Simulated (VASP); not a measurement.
# Gap, carriers and strain in CdCl2, part 4 of 11

Aim: the gap of CdCl2, the masses at its band edges and their response to strain. The start is a cell from a database of measured crystal structures.

VASP 6.6.1, plane waves and PAW; the level of theory is named at each step.

So far, least gap on mesh and path (eV): step 3 (bands on a dense mesh, PBEsol) 3.39; step 5 (bands with spin-orbit coupling, PBEsol, spin-orbit coupling) 3.38.

The database entry behind the starting cell has ideal inner coordinates that were not refined, so it need not match the best structure at ambient conditions.

## (7) Dielectric tensor, Born charges and zone-centre modes

This step: PBEsol; plane waves and PAW (Cd, Cl) (VASP 6.6.1).

Perturbation theory gives the screening, the Born charges and the zone-centre modes; it wants a tight threshold.

The input, INCAR:

```
SYSTEM = CdCl2
PREC = Accurate
ENCUT = 400
EDIFF = 1E-08
NELM = 100
ISMEAR = 0
SIGMA = 0.02
LREAL = .FALSE.
ALGO = Normal
GGA = PS
NBANDS = 19
LORBIT = 11
LWAVE = .FALSE.
LCHARG = .FALSE.
KPAR = 4
IBRION = 8
LEPSILON = .TRUE.
```

The input, POSCAR:

```
CdCl2
1.0
    1.9250000420      1.1113992930      5.8200000000
   -1.9250000420      1.1113992930      5.8200000000
    0.0000000000     -2.2227985850      5.8200000000
Cd Cl
1 2
Direct
    0.0000000000      0.0000000000      0.0000000000
    0.2525217022      0.2525217022      0.2525217022
    0.7474782978      0.7474782978      0.7474782978
```

The input, KPOINTS:

```
Automatic mesh
0
Gamma
12 12 12
0 0 0
```

PAW data sets: Cd and Cl (PBE family, release 64).

Run with:

```console
mpirun -np 4 vasp_std
```

What it wrote:

```text
[... set-up lines as in an earlier step ...]
 entering main loop
       N       E                     dE             d eps       ncg     rms          rms(c)
DAV:   1     0.159800333939E+03    0.15980E+03   -0.11309E+04  7286   0.101E+03
DAV:   2     0.625216358992E+00   -0.15918E+03   -0.15432E+03  8723   0.268E+02
DAV:   3    -0.887494444144E+01   -0.95002E+01   -0.94701E+01  8408   0.678E+01
DAV:   4    -0.897369855154E+01   -0.98754E-01   -0.98720E-01  9263   0.724E+00
DAV:   5    -0.897499037826E+01   -0.12918E-02   -0.12918E-02  8865   0.789E-01    0.831E+00
DAV:   6    -0.845563287646E+01    0.51936E+00   -0.91369E-01  7987   0.139E+01    0.675E+00
DAV:   7    -0.841957405192E+01    0.36059E-01   -0.31773E-01  8325   0.432E+00    0.318E+00
DAV:   8    -0.841695574253E+01    0.26183E-02   -0.67516E-02  8120   0.313E+00    0.574E-01
DAV:   9    -0.841565111664E+01    0.13046E-02   -0.91281E-03  8207   0.136E+00    0.214E-01
DAV:  10    -0.841570813770E+01   -0.57021E-04   -0.79467E-04  8556   0.221E-01    0.413E-02
DAV:  11    -0.841570649888E+01    0.16388E-05   -0.10267E-04  8080   0.115E-01    0.220E-02
DAV:  12    -0.841571818495E+01   -0.11686E-04   -0.21357E-05  7576   0.397E-02    0.571E-03
DAV:  13    -0.841571845563E+01   -0.27068E-06   -0.23506E-06  9249   0.190E-02    0.448E-03
DAV:  14    -0.841571886385E+01   -0.40822E-06   -0.55169E-07  7396   0.560E-03    0.224E-03
DAV:  15    -0.841571884409E+01    0.19757E-07   -0.30767E-08  7328   0.187E-03    0.712E-04
DAV:  16    -0.841571883048E+01    0.13607E-07   -0.12522E-08  5964   0.695E-04    0.319E-04
DAV:  17    -0.841571883382E+01   -0.33360E-08   -0.18239E-09  5959   0.312E-04
   1 F= -.84157188E+01 E0= -.84157188E+01  d E =-.537742E-21
 Linear response reoptimize wavefunctions to high precision
DAV:   1    -0.841571883371E+01    0.10823E-09   -0.35371E-10  5007   0.173E-04
DAV:   2    -0.841571883372E+01   -0.11369E-10   -0.26502E-11  3858   0.414E-05
 Linear response G [H, r] |phi>, progress :
  Direction:   1
       N       E                     dE             d eps       ncg     rms
RMM:   1    -0.112220003163E+03   -0.11222E+03    0.69702E+00 14458   0.825E+01
RMM:   2    -0.106534159259E+03    0.56858E+01   -0.82478E+00 12293   0.192E+01
RMM:   3    -0.106609294342E+03   -0.75135E-01   -0.17176E-01 12132   0.268E+00
RMM:   4    -0.106611750489E+03   -0.24561E-02   -0.33203E-03 12864   0.359E-01
RMM:   5    -0.106611794009E+03   -0.43521E-04   -0.13647E-04 13139   0.602E-02
RMM:   6    -0.106611794734E+03   -0.72496E-06   -0.21688E-05 13280   0.106E-02
RMM:   7    -0.106611794586E+03    0.14822E-06   -0.15848E-05 13361   0.204E-03
RMM:   8    -0.106611794614E+03   -0.28077E-07   -0.13538E-05 12556   0.458E-04
RMM:   9    -0.106611794589E+03    0.25056E-07   -0.17058E-05  8724   0.172E-04
RMM:  10    -0.106611794584E+03    0.51367E-08   -0.26294E-05  6986   0.134E-04
RMM:  11    -0.106611794212E+03    0.37220E-06   -0.35454E-05  6620   0.130E-04
RMM:  12    -0.106611793790E+03    0.42134E-06   -0.16873E-05  6223   0.131E-04
RMM:  13    -0.106611793888E+03   -0.98008E-07    0.44338E-06  5957   0.131E-04
 Linear response G [H, r] |phi>, progress :
  Direction:   2
       N       E                     dE             d eps       ncg     rms
RMM:   1    -0.109370169883E+03   -0.10937E+03    0.36419E+01 14367   0.825E+01
RMM:   2    -0.104503767371E+03    0.48664E+01   -0.82742E+00 12355   0.191E+01
RMM:   3    -0.104565493507E+03   -0.61726E-01   -0.16484E-01 12093   0.260E+00
RMM:   4    -0.104567266946E+03   -0.17734E-02   -0.30203E-03 12895   0.353E-01
RMM:   5    -0.104567306047E+03   -0.39101E-04   -0.88040E-05 13175   0.574E-02
RMM:   6    -0.104567305628E+03    0.41893E-06    0.14967E-05 13239   0.995E-03
RMM:   7    -0.104567305261E+03    0.36713E-06    0.21158E-05 13362   0.190E-03
RMM:   8    -0.104567304618E+03    0.64335E-06    0.24233E-05 12503   0.434E-04
RMM:   9    -0.104567305282E+03   -0.66386E-06    0.20786E-05  8632   0.171E-04
RMM:  10    -0.104567305418E+03   -0.13577E-06    0.20832E-05  6836   0.139E-04
RMM:  11    -0.104567305472E+03   -0.54754E-07    0.22804E-05  6557   0.137E-04
RMM:  12    -0.104567305426E+03    0.46471E-07    0.20982E-05  6209   0.138E-04
RMM:  13    -0.104567305279E+03    0.14707E-06    0.25631E-05  5940   0.138E-04
 Linear response G [H, r] |phi>, progress :
  Direction:   3
       N       E                     dE             d eps       ncg     rms
RMM:   1    -0.113517290223E+03   -0.11352E+03   -0.40791E+00 14012   0.824E+01
RMM:   2    -0.105736681282E+03    0.77806E+01   -0.78428E+00 12325   0.191E+01
RMM:   3    -0.105817230549E+03   -0.80549E-01   -0.14823E-01 12109   0.253E+00
RMM:   4    -0.105819278966E+03   -0.20484E-02   -0.26280E-03 12992   0.336E-01
RMM:   5    -0.105819313667E+03   -0.34701E-04   -0.10217E-04 13240   0.565E-02
RMM:   6    -0.105819315248E+03   -0.15808E-05   -0.37795E-06 13391   0.103E-02
RMM:   7    -0.105819315273E+03   -0.24777E-07    0.39973E-07 13469   0.202E-03
RMM:   8    -0.105819315265E+03    0.75306E-08    0.24356E-06 12718   0.479E-04
RMM:   9    -0.105819315230E+03    0.34873E-07    0.48354E-06  8719   0.189E-04
RMM:  10    -0.105819315225E+03    0.49691E-08    0.76264E-06  7162   0.150E-04
RMM:  11    -0.105819315229E+03   -0.39319E-08    0.88627E-06  6574   0.145E-04
RMM:  12    -0.105819315235E+03   -0.60539E-08    0.14039E-05  6206   0.145E-04
RMM:  13    -0.105819315237E+03   -0.10919E-08    0.93825E-06  5954   0.145E-04
 Linear response to external field (no local field effect), progress :
  Direction:   1
       N       E                     dE             d eps       ncg     rms          rms(c)
RMM:   1    -0.630545746855E+00   -0.63055E+00   -0.23418E+00 13660   0.353E+00
RMM:   2    -0.653052479735E+00   -0.22507E-01   -0.12483E-02 12291   0.597E-01
RMM:   3    -0.653300127629E+00   -0.24765E-03   -0.24295E-04 12204   0.731E-02
RMM:   4    -0.653305856683E+00   -0.57291E-05   -0.65255E-06 12548   0.119E-02
RMM:   5    -0.653305982627E+00   -0.12594E-06   -0.25730E-07 12731   0.198E-03
RMM:   6    -0.653305987270E+00   -0.46427E-08   -0.14167E-08 10823   0.360E-04
 change of polarisation eV/A/(eV/A) component  1 :     1.307    -0.134    -0.063
 dielectric tensor                  component  1 :     4.165    -0.324    -0.152
 Linear response to external field (no local field effect), progress :
  Direction:   2
       N       E                     dE             d eps       ncg     rms          rms(c)
RMM:   1    -0.577990289156E+00   -0.57799E+00   -0.20543E+00 13795   0.346E+00
RMM:   2    -0.598350733586E+00   -0.20360E-01   -0.11536E-02 12323   0.593E-01
RMM:   3    -0.598543998300E+00   -0.19326E-03   -0.21503E-04 12322   0.734E-02
[...]
RMM:  10    -0.606070270417E+00   -0.29407E-05    0.16284E-06 32962   0.136E-03    0.373E-04
RMM:  11    -0.606069232089E+00    0.10383E-05    0.61007E-07 31064   0.530E-04    0.642E-05
RMM:  12    -0.606068416638E+00    0.81545E-06    0.57598E-07 25707   0.153E-04    0.372E-05
RMM:  13    -0.606067893134E+00    0.52350E-06    0.40770E-08 23663   0.782E-05    0.693E-06
 change of polarisation eV/A/(eV/A) component  2 :    -0.013     1.124    -0.000
 dielectric tensor                  component  2 :    -0.032     3.721    -0.000
 Linear response to external field, progress :
  Direction:   3
       N       E                     dE             d eps       ncg     rms          rms(c)
RMM:   1    -0.552950764448E+00   -0.55295E+00   -0.19318E+00 13878   0.341E+00
RMM:   2    -0.575216247548E+00   -0.22265E-01   -0.11436E-02 12471   0.578E-01    0.168E+00
RMM:   3    -0.448907216132E+00    0.12631E+00   -0.12780E-01 11843   0.163E+00    0.841E-01
RMM:   4    -0.443497605724E+00    0.54096E-02   -0.30613E-02 12257   0.879E-01    0.432E-01
RMM:   5    -0.454851758889E+00   -0.11354E-01   -0.56486E-03 12261   0.449E-01    0.104E-01
RMM:   6    -0.460128599966E+00   -0.52768E-02   -0.52358E-04 12700   0.128E-01    0.553E-02
RMM:   7    -0.462304280375E+00   -0.21757E-02   -0.15671E-04 12178   0.693E-02    0.177E-02
RMM:   8    -0.462389967083E+00   -0.85687E-04   -0.70696E-06 12448   0.141E-02    0.577E-03
RMM:   9    -0.462468659001E+00   -0.78692E-04   -0.47909E-06 12354   0.110E-02    0.191E-03
RMM:  10    -0.462442249719E+00    0.26409E-04   -0.30458E-06 12536   0.422E-03    0.992E-04
RMM:  11    -0.462447807385E+00   -0.55577E-05    0.12425E-07 12765   0.122E-03    0.179E-04
RMM:  12    -0.462444367460E+00    0.34399E-05    0.91802E-09 12699   0.463E-04    0.844E-05
RMM:  13    -0.462444124210E+00    0.24325E-06   -0.16784E-07 10383   0.116E-04    0.374E-05
RMM:  14    -0.462443327374E+00    0.79684E-06   -0.47819E-08  5767   0.441E-05    0.878E-06
 change of polarisation eV/A/(eV/A) component  3 :    -0.060    -0.001     0.844
 dielectric tensor                  component  3 :    -0.146    -0.002     3.045
 Linear response DOF=           4
 Linear response progress:
  Degree of freedom:   1/  4
       N       E                     dE             d eps       ncg     rms          rms(c)
RMM:   1    -0.432337854371E+00   -0.43234E+00   -0.21345E-01 30575   0.296E+00
RMM:   2    -0.432416509133E+00   -0.78655E-04   -0.23134E-03 28104   0.329E-01    0.104E-01
RMM:   3    -0.431793839538E+00    0.62267E-03   -0.97076E-05 31510   0.646E-02    0.559E-02
RMM:   4    -0.431147389997E+00    0.64645E-03   -0.55083E-05 31293   0.487E-02    0.112E-02
RMM:   5    -0.431044184416E+00    0.10321E-03   -0.15968E-06 29644   0.907E-03    0.298E-03
RMM:   6    -0.431061599358E+00   -0.17415E-04   -0.29937E-07 32026   0.335E-03    0.639E-04
RMM:   7    -0.431066498952E+00   -0.48996E-05   -0.24945E-08 32363   0.102E-03    0.941E-05
RMM:   8    -0.431065635658E+00    0.86329E-06    0.95795E-09 31446   0.175E-04    0.470E-05
RMM:   9    -0.431065948435E+00   -0.31278E-06   -0.99737E-09 32079   0.997E-05    0.147E-05
RMM:  10    -0.431065912924E+00    0.35512E-07   -0.49022E-09 33198   0.264E-05    0.856E-06
RMM:  11    -0.431065919274E+00   -0.63503E-08    0.10877E-08 32783   0.165E-05    0.196E-06
 first order change of Fermi-energy  -0.26542E-02
 force on displaced ion       1 direction 1 :  -3.788   0.000   0.000
 Born effective charge ion    1 direction 1 :   2.641   0.000   0.000
 Linear response progress:
  Degree of freedom:   2/  4
       N       E                     dE             d eps       ncg     rms          rms(c)
RMM:   1    -0.444019834302E+00   -0.44402E+00   -0.21429E-01 12660   0.295E+00
RMM:   2    -0.443846561567E+00    0.17327E-03   -0.22922E-03 11407   0.333E-01    0.132E-01
RMM:   3    -0.442836873279E+00    0.10097E-02   -0.28270E-04 13147   0.885E-02    0.834E-02
RMM:   4    -0.442060185659E+00    0.77669E-03   -0.97092E-05 13309   0.527E-02    0.359E-02
RMM:   5    -0.441675461275E+00    0.38472E-03   -0.47636E-05 12520   0.394E-02    0.985E-03
RMM:   6    -0.441746275672E+00   -0.70814E-04   -0.42923E-06 12216   0.118E-02    0.152E-03
RMM:   7    -0.441753532930E+00   -0.72573E-05   -0.60187E-08 13168   0.173E-03    0.758E-04
RMM:   8    -0.441754380248E+00   -0.84732E-06   -0.82568E-08 12213   0.118E-03    0.142E-04
RMM:   9    -0.441754701608E+00   -0.32136E-06    0.67279E-09 13339   0.255E-04    0.879E-05
RMM:  10    -0.441754834286E+00   -0.13268E-06   -0.66689E-09 12582   0.146E-04    0.238E-05
RMM:  11    -0.441754781521E+00    0.52765E-07    0.20896E-10 13193   0.319E-05    0.768E-06
RMM:  12    -0.441754802439E+00   -0.20918E-07    0.34552E-10 13242   0.156E-05    0.170E-06
RMM:  13    -0.441754795398E+00    0.70410E-08    0.14940E-09 10738   0.580E-06    0.112E-06
 first order change of Fermi-energy  -0.33208E-04
 force on displaced ion       1 direction 3 :   0.000  -0.000  -6.546
 Born effective charge ion    1 direction 3 :   0.000   0.000   1.531
 Linear response progress:
  Degree of freedom:   3/  4
       N       E                     dE             d eps       ncg     rms          rms(c)
RMM:   1    -0.190078505998E+00   -0.19008E+00    0.18989E-02 78601   0.242E+00
RMM:   2    -0.190134873201E+00   -0.56367E-04   -0.19587E-03 51846   0.311E-01    0.111E-01
RMM:   3    -0.190499798361E+00   -0.36493E-03   -0.71069E-05 54059   0.534E-02    0.622E-02
RMM:   4    -0.190910365007E+00   -0.41057E-03   -0.50408E-05 52505   0.379E-02    0.962E-03
RMM:   5    -0.190843511460E+00    0.66854E-04   -0.31286E-06 58142   0.993E-03    0.225E-03
RMM:   6    -0.190848742393E+00   -0.52309E-05   -0.60173E-08 59402   0.135E-03    0.123E-03
RMM:   7    -0.190860893762E+00   -0.12151E-04   -0.87796E-08 54169   0.111E-03    0.334E-04
RMM:   8    -0.190859983606E+00    0.91016E-06    0.59891E-08 60073   0.288E-04    0.771E-05
RMM:   9    -0.190858741685E+00    0.12419E-05    0.12523E-07 58018   0.154E-04    0.361E-05
RMM:  10    -0.190859281373E+00   -0.53969E-06   -0.34933E-09 56138   0.470E-05    0.104E-05
RMM:  11    -0.190859400006E+00   -0.11863E-06    0.87857E-09 58040   0.234E-05    0.386E-06
RMM:  12    -0.190859367144E+00    0.32862E-07    0.22685E-08 55185   0.757E-06    0.136E-06
RMM:  13    -0.190859354162E+00    0.12982E-07   -0.44398E-09 49197   0.522E-06    0.532E-07
RMM:  14    -0.190859360673E+00   -0.65111E-08   -0.83849E-09 32366   0.359E-06    0.238E-07
 first order change of Fermi-energy   0.15765E+00
 force on displaced ion       2 direction 1 :  -2.058  -0.004   0.000
 Born effective charge ion    2 direction 1 :  -1.320   0.001   0.000
 Linear response progress:
  Degree of freedom:   4/  4
       N       E                     dE             d eps       ncg     rms          rms(c)
RMM:   1    -0.213091973214E+00   -0.21309E+00    0.84128E-03 16539   0.239E+00
RMM:   2    -0.212116883358E+00    0.97509E-03   -0.20698E-03 11228   0.319E-01    0.164E-01
RMM:   3    -0.212227296316E+00   -0.11041E-03   -0.12061E-04 12268   0.620E-02    0.878E-02
RMM:   4    -0.212381557534E+00   -0.15426E-03   -0.37171E-05 12663   0.299E-02    0.243E-02
RMM:   5    -0.212396338753E+00   -0.14781E-04   -0.57296E-06 12551   0.129E-02    0.585E-03
RMM:   6    -0.212379786516E+00    0.16552E-04   -0.57903E-07 12476   0.317E-03    0.224E-03
RMM:   7    -0.212380683476E+00   -0.89696E-06   -0.15678E-07 12295   0.157E-03    0.423E-04
RMM:   8    -0.212383144684E+00   -0.24612E-05   -0.31629E-08 12201   0.670E-04    0.171E-04
RMM:   9    -0.212382738666E+00    0.40602E-06   -0.28711E-08 12406   0.264E-04    0.532E-05
RMM:  10    -0.212382587442E+00    0.15122E-06   -0.70123E-09 13061   0.658E-05    0.136E-05
RMM:  11    -0.212382660559E+00   -0.73117E-07   -0.52337E-08 11861   0.261E-05    0.516E-06
RMM:  12    -0.212382661433E+00   -0.87360E-09    0.22839E-09 12720   0.147E-05    0.127E-06
 first order change of Fermi-energy  -0.45627E+00
 force on displaced ion       2 direction 3 :   0.000  -0.000  -4.827
 Born effective charge ion    2 direction 3 :   0.000  -0.000  -0.765
 Born effective charges drift removed
 Linear response finished
```

The job ended after 24 min (4 MPI ranks of AMD EPYC 9R45, shared host; peak memory 7.1 GiB; 1.6 h of CPU time).

(Continued in part 5 of 11.)

[Lines on the potential files, build, host, timing and source positions are cut from VASP's logs without a mark.]

[Logs are printed without paths, hosts, clocks, repeated set-up lines and the standing remarks that a program may print on its own settings, such as how far it seeks lower states.]

[Hosts, paths, dates, database ids (printed as entryN), source tags and the programs' standing remarks are cut or masked in the printed files.]

[In band tables of VASP the shares of atoms and orbitals are scaled to a sum of 1 inside the atoms' spheres.]
